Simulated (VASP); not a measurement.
# Ca8HO8 (a cell with a defect) in VASP: single point with PBE

Aim: the single point of Ca8HO8 (a cell with a defect) with PBE.

Everything below comes from runs of VASP 6.6.1. Logs are shortened: lines on timing, memory, paths and dates and some standing lists are left out, and cuts for length are marked.

### 1 The cell of the first run

The cell holds a defect, 17 atoms: a = 6.807 Å, b = 6.807 Å, c = 6.807 Å, α = 60.00°, β = 60.00°, γ = 60.00°.

### 2 Single point, PBE

INCAR

```
SYSTEM = Ca8HO8
PREC = Accurate ; ENCUT = 520
EDIFF = 1E-7 ; ISMEAR = -1
SIGMA = 0.02 ; LREAL = Auto
LASPH = .TRUE. ; NELM = 80
ALGO = Normal ; ISIF = 2
LWAVE = .FALSE. ; LCHARG = .TRUE.
GGA = PE ; LELF = .TRUE.
LVHAR = .TRUE. ; NELECT = 128.0
NBANDS = 78
```

KPOINTS

```
regular mesh
0
G
  2 2 2
  0 0 0
```

POSCAR

```
Ca8HO8
1.0
    4.8130000000      4.8130000000      0.0000000000
    0.0000000000      4.8130000000      4.8130000000
    4.8130000000      0.0000000000      4.8130000000
Ca O H
8 8 1
Direct
   -0.0187002331      0.0169740938     -0.0164865499
    0.5158694421      0.0168669292     -0.0161757663
   -0.0187082887      0.0169674801      0.5186109961
    0.4954183021      0.0098046330      0.4975748373
   -0.0018025583      0.5013008891      0.0004340747
    0.4985552291      0.5096573893     -0.0087489450
   -0.0110154725      0.5095449166      0.5009180774
    0.4985553999      0.5096531110      0.5009034610
    0.2463840780      0.2535942904      0.2484019250
    0.7503823124      0.2531433925      0.2484142178
    0.2463789491      0.2536238097      0.7519561396
    0.7429524146      0.2666077510      0.7454065384
    0.2440257082      0.7632126650      0.2465418581
    0.7466554059      0.7589062754      0.2457470811
    0.2437357717      0.7589220365      0.7488513117
    0.7466524597      0.7588965297      0.7490492657
    0.1850510799     -0.0618361922      0.1886014773
```

Potentials or basis: VASP PAW PBE potentials, release 64 (Ca_sv, O, H).

Launch:

```console
cat potpaw_PBE.64/Ca_sv/POTCAR potpaw_PBE.64/O/POTCAR potpaw_PBE.64/H/POTCAR > POTCAR
mpirun -np 1 vasp_std > vasp.out
```

OUTCAR:

```text
SYSTEM = Ca8HO8
   PREC = Accurate
   ENCUT = 520
   EDIFF = 1E-7
   ISMEAR = -1
   LREAL = Auto
   LASPH = .TRUE.
   NELM = 80
   ISIF = 2
   GGA = PE
   NELECT = 128.0

 ion  position               nearest neighbor table
   1  0.981  0.017  0.984-  12 2.29  14 2.38  15 2.38  10 2.42  11 2.42  13 2.53   3 3.16   2 3.17

   2  0.516  0.017  0.984-  12 2.30  14 2.38  16 2.38   9 2.42  11 2.42  13 2.53   3 3.17   1 3.17

   3  0.981  0.017  0.519-  12 2.29  15 2.38  16 2.38  10 2.42   9 2.42  13 2.53   1 3.16   2 3.17

   4  0.495  0.010  0.498-  11 2.40   9 2.40  10 2.40  15 2.42  16 2.42  14 2.42
   5  0.998  0.501  0.000-  10 2.39   9 2.39  11 2.39  14 2.42  16 2.42  15 2.42
   6  0.499  0.510  0.991-  12 2.35  15 2.39  16 2.39   9 2.45  13 2.45  10 2.45
   7  0.989  0.510  0.501-  12 2.35  16 2.39  14 2.39  11 2.45   9 2.45  13 2.45
   8  0.499  0.510  0.501-  12 2.35  15 2.39  14 2.39  11 2.45  13 2.45  10 2.45
   9  0.246  0.254  0.248-   5 2.39   4 2.40   2 2.42   3 2.42   6 2.45   7 2.45
  10  0.750  0.253  0.248-   5 2.39   4 2.40   1 2.42   3 2.42   6 2.45   8 2.45
  11  0.246  0.254  0.752-   5 2.39   4 2.40   2 2.42   1 2.42   8 2.45   7 2.45
  12  0.743  0.267  0.745-   3 2.29   1 2.29   2 2.30   6 2.35   8 2.35   7 2.35
  13  0.244  0.763  0.247-  17 0.97   7 2.45   6 2.45   8 2.45   2 2.53   1 2.53   3 2.53
  14  0.747  0.759  0.246-   2 2.38   1 2.38   8 2.39   7 2.39   4 2.42   5 2.42
  15  0.244  0.759  0.749-   3 2.38   1 2.38   8 2.39   6 2.39   4 2.42   5 2.42
  16  0.747  0.759  0.749-   3 2.38   2 2.38   6 2.39   7 2.39   4 2.42   5 2.42
  17  0.185  0.938  0.189-  13 0.97

  LATTYP: Found a face centered cubic cell.
 ALAT       =     9.6260000000

  Lattice vectors:

 A1 = (   4.8130000000,   4.8130000000,   0.0000000000)
 A2 = (   0.0000000000,   4.8130000000,   4.8130000000)
 A3 = (   4.8130000000,   0.0000000000,   4.8130000000)

Analysis of symmetry for initial positions (statically):
=====================================================================
 Subroutine PRICEL returns:
 Original cell was already a primitive cell.

 Routine SETGRP: Setting up the symmetry group for a
 face centered cubic supercell.

 Subroutine GETGRP returns: Found  1 space group operations
 (whereof  1 operations were pure point group operations)
 out of a pool of 48 trial point group operations.

The static configuration has the point symmetry C_1 .

Analysis of symmetry for dynamics (positions and initial velocities):
=====================================================================
 Subroutine PRICEL returns:
 Original cell was already a primitive cell.

 Routine SETGRP: Setting up the symmetry group for a
 face centered cubic supercell.

 Subroutine GETGRP returns: Found  1 space group operations
 (whereof  1 operations were pure point group operations)
 out of a pool of 48 trial point group operations.

The dynamic configuration has the point symmetry C_1 .

 Subroutine INISYM returns: Found  1 space group operations
 (whereof  1 operations are pure point group operations),
 and found     1 'primitive' translations

----------------------------------------------------------------------------------------

                                     Primitive cell

  volume of cell :     222.9860

  direct lattice vectors                    reciprocal lattice vectors
     4.813000000  4.813000000  0.000000000     0.103885311  0.103885311 -0.103885311
     0.000000000  4.813000000  4.813000000    -0.103885311  0.103885311  0.103885311
     4.813000000  0.000000000  4.813000000     0.103885311 -0.103885311  0.103885311

  length of vectors
     6.806609876  6.806609876  6.806609876     0.179934636  0.179934636  0.179934636

  position of ions in fractional coordinates (direct lattice)
     0.981299767  0.016974094  0.983513450
     0.515869442  0.016866929  0.983824234
     0.981291711  0.016967480  0.518610996
     0.495418302  0.009804633  0.497574837
     0.998197442  0.501300889  0.000434075
     0.498555229  0.509657389  0.991251055
[... 9 lines left out ...]
     0.746652460  0.758896530  0.749049266
     0.185051080  0.938163808  0.188601477

  ion indices of the primitive-cell ions
   primitive index   ion index
                 1           1
                 2           2
                 3           3
                 4           4
                 5           5
                 6           6
[... 9 lines left out ...]
                16          16
                17          17

----------------------------------------------------------------------------------------

 KPOINTS: regular mesh

Automatic generation of k-mesh.
 Grid dimensions read from file:
 generate k-points for:    2    2    2

 Generating k-lattice:

  Cartesian coordinates                     Fractional coordinates (reciprocal lattice)
     0.051942655  0.051942655 -0.051942655     0.500000000  0.000000000  0.000000000
    -0.051942655  0.051942655  0.051942655     0.000000000  0.500000000  0.000000000
     0.051942655 -0.051942655  0.051942655     0.000000000  0.000000000  0.500000000

  Length of vectors
     0.089967318  0.089967318  0.089967318

  Shift w.r.t. Gamma in fractional coordinates (k-lattice)
     0.000000000  0.000000000  0.000000000

 Subroutine IBZKPT returns following result:
 ===========================================

 Found      8 irreducible k-points:

 Following reciprocal coordinates:
            Coordinates               Weight
  0.000000  0.000000  0.000000      1.000000
  0.500000  0.000000  0.000000      1.000000
  0.000000  0.500000  0.000000      1.000000
  0.000000  0.000000  0.500000      1.000000
  0.500000  0.500000  0.500000      1.000000
  0.500000  0.500000  0.000000      1.000000
  0.000000  0.500000  0.500000      1.000000
  0.500000  0.000000  0.500000      1.000000
   k-points           NKPTS =      8   k-points in BZ     NKDIM =      8   number of bands    NBANDS=     78
   number of dos      NEDOS =    301   number of ions     NIONS =     17
   total plane-waves  NPLWV = 157464
   dimension x,y,z NGX =    54 NGY =   54 NGZ =   54
   dimension x,y,z NGXF=   108 NGYF=  108 NGZF=  108
   ions per type =               8   8   1
   NGX,Y,Z   is equivalent  to a cutoff of  13.19, 13.19, 13.19 a.u.
   NGXF,Y,Z  is equivalent  to a cutoff of  26.38, 26.38, 26.38 a.u.
 SYSTEM =  Ca8HO8
   PREC   = accura    normal or accurate (medium, high low for compatibility)
   ISTART =      0    job   : 0-new  1-cont  2-samecut
   ICHARG =      2    charge: 1-file 2-atom 10-const
   ISPIN  =      1    spin polarized calculation?
   LNONCOLLINEAR =      F non collinear calculations
   LSORBIT =      F    spin-orbit coupling
   LASPH  =      T    aspherical Exc in radial PAW
   ENCUT  =  520.0 eV  38.22 Ry    6.18 a.u.  12.66 12.66 12.66*2*pi/ulx,y,z
   NELM   =     80;   NELMIN=  2; NELMDL= -5     # of ELM steps
   EDIFF  = 0.1E-06   stopping-criterion for ELM
   LREAL  =      T    real-space projection
   EDIFFG = 0.1E-05   stopping-criterion for IOM
   NSW    =      0    number of steps for IOM
   IBRION =     -1    ionic relax: 0-MD 1-quasi-New 2-CG
   NFREE  =      0    steps in history (QN), initial steepest desc. (CG)
   ISIF   =      2    stress and relaxation
   ISYM   =      2    0-nonsym 1-usesym 2-fastsym
   POTIM  = 0.5000    time-step for ionic-motion
   TEBEG  =    0.0;   TEEND  =   0.0 temperature during run
   PSTRESS=    0.0 pullay stress
   NELECT =     128.0000    total number of electrons
   NUPDOWN=      -1.0000    fix difference up-down
   EMIN   =  10.00;   EMAX   =-10.00  energy-range for DOS
   EFERMI =   0.00;   METHOD = LEGACY
   ISMEAR =    -1;   SIGMA  =   0.02  broadening in eV -4-tet -1-fermi 0-gaus
   EFERMI_NEDOS =   21; number of points for ismear=-14 and -15
   IALGO  =     38    algorithm
   IMIX   =      4    mixing-type and parameters
     AMIX     =   0.40;   BMIX     =  1.00
     AMIX_MAG =   1.60;   BMIX_MAG =  1.00
  volume/ion in A,a.u.               =      13.12        88.52
  Fermi-wavevector in a.u.,A,eV,Ry     =   1.360564  2.571093 25.186211  1.851134
  Thomas-Fermi vector in A             =   2.487215
   LORBIT       =      0    0 simple, 1 ext, 2 COOP (PROOUT), +10 PAW based schemes
   GGA     = PE    functional components
   LHFCALC =     F    Hartree Fock is set to
   AEXX    =    0.0000 exact exchange contribution
   IVDW    =     0    specifies the selected vdW correction
   LEPSILON=     F    determine dielectric tensor
   LRPA    =     F    only Hartree local field effects (RPA)
 non-spin polarized calculation
  energy-cutoff  :      520.00
  volume of cell :      222.99
 maximum number of plane-waves:      5996
 NGX is ok and might be reduce to    54
   NGX = 25   NGY = 25   NGZ = 25

 number of electron     127.9999996 magnetization

 Free energy of the ion-electron system (eV)
  ---------------------------------------------------
  ext. energy  EPLUGINS =         0.00000000
  ---------------------------------------------------
  free energy    TOTEN  =      -108.95956867 eV

  energy without entropy =     -108.95956867  energy(sigma->0) =     -108.95956867

 E-fermi :   3.0317     XC(G=0): -10.4263

 val. band max:        2.5606546323   @ k =   0.0000   0.0000   0.0000
 cond. band min:       5.6490790611   @ k =   0.0000   0.0000   0.0000
 fundamental gap:      3.0884244288
 Fermi energy:         3.0316686887

 k-point     1 :       0.0000    0.0000    0.0000
  band No.  band energies     occupation
      1     -35.2880      2.00000
      2     -35.2104      2.00000
      3     -35.2095      2.00000
      4     -35.2088      2.00000
      5     -35.1660      2.00000
      6     -35.1646      2.00000
[... 68 lines left out ...]
     75       9.5149      0.00000
     76       9.5773      0.00000

 k-point     2 :       0.5000    0.0000    0.0000
  band No.  band energies     occupation
      1     -35.2592      2.00000
      2     -35.2361      2.00000
      3     -35.2035      2.00000
      4     -35.2010      2.00000
      5     -35.1739      2.00000
      6     -35.1722      2.00000
[... 466 lines left out ...]
 k-point     8 :       0.5000    0.0000    0.5000
  band No.  band energies     occupation
      1     -35.2530      2.00000
      2     -35.2198      2.00000
      3     -35.2136      2.00000
      4     -35.2099      2.00000
      5     -35.1850      2.00000
      6     -35.1643      2.00000
[... 68 lines left out ...]
     75       9.1110      0.00000
     76       9.1640      0.00000
 [bands above 76 left out]

------------------------ aborting loop because EDIFF is reached ----------------------------------------

  FORCE on cell =-STRESS in cart. coord.  units (eV):
  Direction    XX          YY          ZZ          XY          YZ          ZX
  --------------------------------------------------------------------------------------
  -------------------------------------------------------------------------------------
  Total       -0.3083958     -0.3402355     -0.3051582      1.3888636     -1.3898318      1.4175441
  in kB       -2.2158555     -2.4446270     -2.1925931      9.9791282     -9.9860847     10.1852006
  external PRESSURE =      -2.2843585 kB  Pullay stress =       0.0000000 kB

 VOLUME and BASIS-vectors are now :
 -----------------------------------------------------------------------------
  energy-cutoff  :      520.00
  volume of cell :      222.99
      direct lattice vectors                 reciprocal lattice vectors
     4.813000000  4.813000000  0.000000000     0.103885311  0.103885311 -0.103885311
     0.000000000  4.813000000  4.813000000    -0.103885311  0.103885311  0.103885311
     4.813000000  0.000000000  4.813000000     0.103885311 -0.103885311  0.103885311

 POSITION                                       TOTAL-FORCE (eV/Angst)
 -----------------------------------------------------------------------------------
      9.45665      4.80469      4.81535         0.033787      0.003279      0.005635
      7.21803      2.56406      4.81633        -0.005405     -0.027640      0.004643
      7.21903      4.80462      2.57774        -0.006201      0.003195     -0.034150
      4.77928      2.43164      2.44202         0.006841     -0.003745     -0.007239
      4.80641      7.21709      2.41485        -0.008253      0.007886      0.008231
      7.17044      4.85253      7.22387         0.005500     -0.003452      0.025889
[... 9 lines left out ...]
      7.19881      7.24621      7.25774        -0.002948     -0.005620     -0.007416
      1.79839      5.40603      5.42312        -0.058842      0.062624      0.058602
 -----------------------------------------------------------------------------------
    total drift:                                0.003872      0.000568     -0.002124

  FREE ENERGIE OF THE ION-ELECTRON SYSTEM (eV)
  ---------------------------------------------------
  free  energy   TOTEN  =      -108.9595686671 eV

  energy  without entropy=     -108.9595686671  energy(sigma->0) =     -108.95956867
```

Run time: 13 min. Hardware: 1 thread of AMD EPYC 7R43 (Zen 3), shared host; peak memory 0.39 GiB.

Results:

* Free energy: -108.9596 eV
* Largest force: 0.112 eV/Å

Forces on the atoms (eV/Å):
```
Ca   0.034  0.003  0.006
Ca  -0.005 -0.028  0.005
Ca  -0.006  0.003 -0.034
Ca   0.007 -0.004 -0.007
Ca  -0.008  0.008  0.008
Ca   0.005 -0.003  0.026
Ca   0.001  0.030 -0.001
Ca  -0.026 -0.003 -0.006
O    0.004 -0.006  0.002
O   -0.005 -0.003  0.005
O   -0.001 -0.006 -0.003
O   -0.016  0.017  0.015
O    0.067 -0.060 -0.066
O    0.008 -0.005  0.003
O    0.004 -0.001 -0.003
O   -0.003 -0.006 -0.007
H   -0.059  0.063  0.059
```

Caveat: the k points lie up to 0.57 Å⁻¹ apart; the cell carries a net charge on a neutralising background, which shifts energy and pressure; the cell is charged against a uniform background, so pressure and absolute levels hang on convention.
